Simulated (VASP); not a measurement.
# YHSe (P-6m2) in VASP: a series of runs, part 2 of 2

VASP 6.6.1. Earlier steps stand in the parts before.

## 3. Relaxation of cell and atoms, r2SCAN

POSCAR reads:

```
YHSe
1.0
    3.8409300000      0.0000000000      0.0000000000
   -1.9204700000      3.3263400000      0.0000000000
    0.0000000000      0.0000000000      3.9155500000
Y H Se
1 1 1
Direct
    0.0000000000      0.0000000000      0.0000000000
    0.3333333333      0.6666666667      0.0000000000
    0.6666666667      0.3333333333      0.5000000000
```

INCAR.step1 reads:

```
PREC = Accurate ; ENCUT = 600
ISMEAR = 0 ; SIGMA = 0.01
LREAL = F ; LASPH = T
NELM = 60 ; GGA = PE
ALGO = Normal ; EDIFF = 1E-4
LWAVE = T ; LCHARG = F
```

INCAR.step2 reads:

```
PREC = Accurate ; ENCUT = 600
EDIFF = 1E-6 ; ISMEAR = 0
SIGMA = 0.01 ; LREAL = F
LASPH = T ; NELM = 60
ALGO = Normal ; ISIF = 3
LWAVE = F ; LCHARG = F
METAGGA = R2SCAN ; LMIXTAU = T
IBRION = 2 ; NSW = 60
EDIFFG = -0.02 ; ISTART = 1
```

KPOINTS reads:

```
regular mesh
0
Gamma
  5 5 4
```

Potentials or basis: VASP PAW PBE potentials, release 64 (Y_sv, H, Se).

Run with:

```
$ cat potpaw_PBE.64/Y_sv/POTCAR potpaw_PBE.64/H/POTCAR potpaw_PBE.64/Se/POTCAR > POTCAR
$ cp INCAR.step1 INCAR
$ mpirun -np 1 vasp_std > vasp.out
$ cp INCAR.step2 INCAR
$ mpirun -np 1 vasp_std > vasp.out
```

OUTCAR:

```text
PREC = Accurate
   ENCUT = 600
   EDIFF = 1E-6
   ISMEAR = 0
   LREAL = F
   LASPH = T
   NELM = 60
   ISIF = 3
   METAGGA = R2SCAN
   IBRION = 2
   NSW = 60
   EDIFFG = -0.02
   ISTART = 1

 ion  position               nearest neighbor table
   1  0.000  0.000  0.000-   2 2.22   2 2.22   2 2.22   3 2.96   3 2.96   3 2.96   3 2.96   3 2.96
                             3 2.96
   2  0.333  0.667  0.000-   1 2.22   1 2.22   1 2.22
   3  0.667  0.333  0.500-   1 2.96   1 2.96   1 2.96   1 2.96   1 2.96   1 2.96

  LATTYP: Found a hexagonal cell.
 ALAT       =     3.8409300000
 C/A-ratio  =     1.0194275865

  Lattice vectors:

 A1 = (   3.8409300000,   0.0000000000,   0.0000000000)
 A2 = (  -1.9204700000,   3.3263400000,   0.0000000000)
 A3 = (   0.0000000000,   0.0000000000,   3.9155500000)

Analysis of symmetry for initial positions (statically):
=====================================================================
 Subroutine PRICEL returns:
 Original cell was already a primitive cell.

 Routine SETGRP: Setting up the symmetry group for a
 hexagonal supercell.
[... 222 lines left out ...]
      6       0.1406      2.00000
      7       2.0331      2.00000
      8       2.2617      2.00000
      9       2.2617      2.00000
     10       5.7310      0.00000
     11       7.9993      0.00000
     12       7.9993      0.00000
     13       8.2365      0.00000
[... 210 lines left out ...]
  band No.  band energies     occupation
      1     -39.7645      2.00000
      2     -19.2462      2.00000
      3     -19.2190      2.00000
      4     -19.1170      2.00000
      5      -8.8329      2.00000
      6      -0.0598      2.00000
      7       0.0525      2.00000
      8       0.4988      2.00000
      9       1.2932      2.00000
     10       8.4580      0.00000
     11       8.8220      0.00000
     12       9.4158      0.00000
     13       9.5865      0.00000

------------------------ aborting loop because EDIFF is reached ----------------------------------------

  FORCE on cell =-STRESS in cart. coord.  units (eV):
  Direction    XX          YY          ZZ          XY          YZ          ZX
  --------------------------------------------------------------------------------------
  -------------------------------------------------------------------------------------
  Total       -0.0104818     -0.0104818      0.0066683      0.0000000      0.0000000      0.0000000
  in kB       -0.3355736     -0.3355730      0.2134843      0.0000005      0.0000000      0.0000000
  external PRESSURE =      -0.1525541 kB  Pullay stress =       0.0000000 kB

 VOLUME and BASIS-vectors are now :
 -----------------------------------------------------------------------------
  energy-cutoff  :      600.00
  volume of cell :       50.04
      direct lattice vectors                 reciprocal lattice vectors
     3.839544351  0.000000002  0.000000000     0.260447571  0.150370000  0.000000000
    -1.919777172  3.325139995  0.000000000    -0.000000000  0.300739217 -0.000000000
    -0.000000000  0.000000000  3.919834778     0.000000000 -0.000000000  0.255112793

 POSITION                                       TOTAL-FORCE (eV/Angst)
 -----------------------------------------------------------------------------------
     -1.91978      3.32514      0.00000         0.000000     -0.000000      0.000000
     -0.00000      2.21676      0.00000        -0.000000      0.000000     -0.000000
      1.91977      1.10838      1.95992         0.000000     -0.000000      0.000000
 -----------------------------------------------------------------------------------
    total drift:                               -0.000034      0.000020      0.000000

  FREE ENERGIE OF THE ION-ELECTRON SYSTEM (eV)
  ---------------------------------------------------
  free  energy   TOTEN  =       -43.0543520106 eV

  energy  without entropy=      -43.0543520106  energy(sigma->0) =      -43.05435201

 reached required accuracy - stopping structural energy minimisation
```

OUTCAR.step1:

```text
PREC = Accurate
   ENCUT = 600
   ISMEAR = 0
   LREAL = F
[... 456 lines left out ...]
      0.00000      0.00000      0.00000        -0.000000      0.000000      0.000000
     -0.00000      2.21756      0.00000         0.000000      0.000000      0.000000
      1.92046      1.10878      1.95778         0.000000      0.000000      0.000000
 -----------------------------------------------------------------------------------
    total drift:                               -0.000033      0.000020      0.000000

  FREE ENERGIE OF THE ION-ELECTRON SYSTEM (eV)
  ---------------------------------------------------
  free  energy   TOTEN  =       -17.6760189970 eV

  energy  without entropy=      -17.6760189970  energy(sigma->0) =      -17.67601900
```

OSZICAR.step1:

```text
N       E                     dE             d eps       ncg     rms          rms(c)
DAV:   1     0.663777331109E+02    0.66378E+02   -0.98643E+03   390   0.146E+03
DAV:   2    -0.149499896993E+02   -0.81328E+02   -0.78250E+02   480   0.245E+02
DAV:   3    -0.187356712895E+02   -0.37857E+01   -0.37671E+01   555   0.433E+01
DAV:   4    -0.188944627632E+02   -0.15879E+00   -0.15869E+00   552   0.818E+00
DAV:   5    -0.188965291702E+02   -0.20664E-02   -0.20663E-02   555   0.917E-01    0.276E+01
DAV:   6    -0.178336050654E+02    0.10629E+01   -0.18013E+00   458   0.816E+00    0.198E+01
DAV:   7    -0.177160423888E+02    0.11756E+00   -0.17790E+00   507   0.786E+00    0.532E+00
DAV:   8    -0.176822890479E+02    0.33753E-01   -0.47892E-01   430   0.429E+00    0.538E-01
DAV:   9    -0.176765865036E+02    0.57025E-02   -0.46717E-02   453   0.127E+00    0.238E-01
DAV:  10    -0.176761381521E+02    0.44835E-03   -0.59173E-03   468   0.526E-01    0.197E-01
DAV:  11    -0.176760282673E+02    0.10988E-03   -0.48277E-04   445   0.169E-01    0.102E-01
DAV:  12    -0.176760189970E+02    0.92703E-05   -0.52506E-05   280   0.512E-02
   1 F= -.17676019E+02 E0= -.17676019E+02  d E =-.664341-126
```

Run time: 3 min. Hardware: 1 thread of Intel Xeon 8259CL, shared host; peak memory 0.22 GiB.

Results:

```yaml
Free_energy: -43.0544 eV
Relaxed_volume: 16.68 Å³/atom
Relaxed_cell: a = 3.840 Å, b = 3.840 Å, c = 3.920 Å, α = 90.00°, β = 90.00°, γ = 120.00°
Space_group_after_relaxing_to_0.1_Å: P-6m2 (No. 187)
Energy_gained_by_relaxing: 0.0 meV/atom
Ionic_steps: 2
Pressure_after_relaxing: 0.0 GPa
Band_gap_on_the_k_mesh: 2.07 eV (least direct gap 2.35 eV)
```

Final structure:
```yaml
crystal:
  lattice:
    - [3.83954, 0.00000, 0.00000]
    - [-1.91978, 3.32514, 0.00000]
    - [0.00000, 0.00000, 3.91983]
  atoms:
    - { symbol: Y, position: [0.00000, 0.00000, 0.00000] }
    - { symbol: H, position: [0.33333, 0.66667, 0.00000] }
    - { symbol: Se, position: [0.66667, 0.33333, 0.50000] }
```

Caveat: the PAW data sets were made with another functional, which shifts forces and pressure a little.
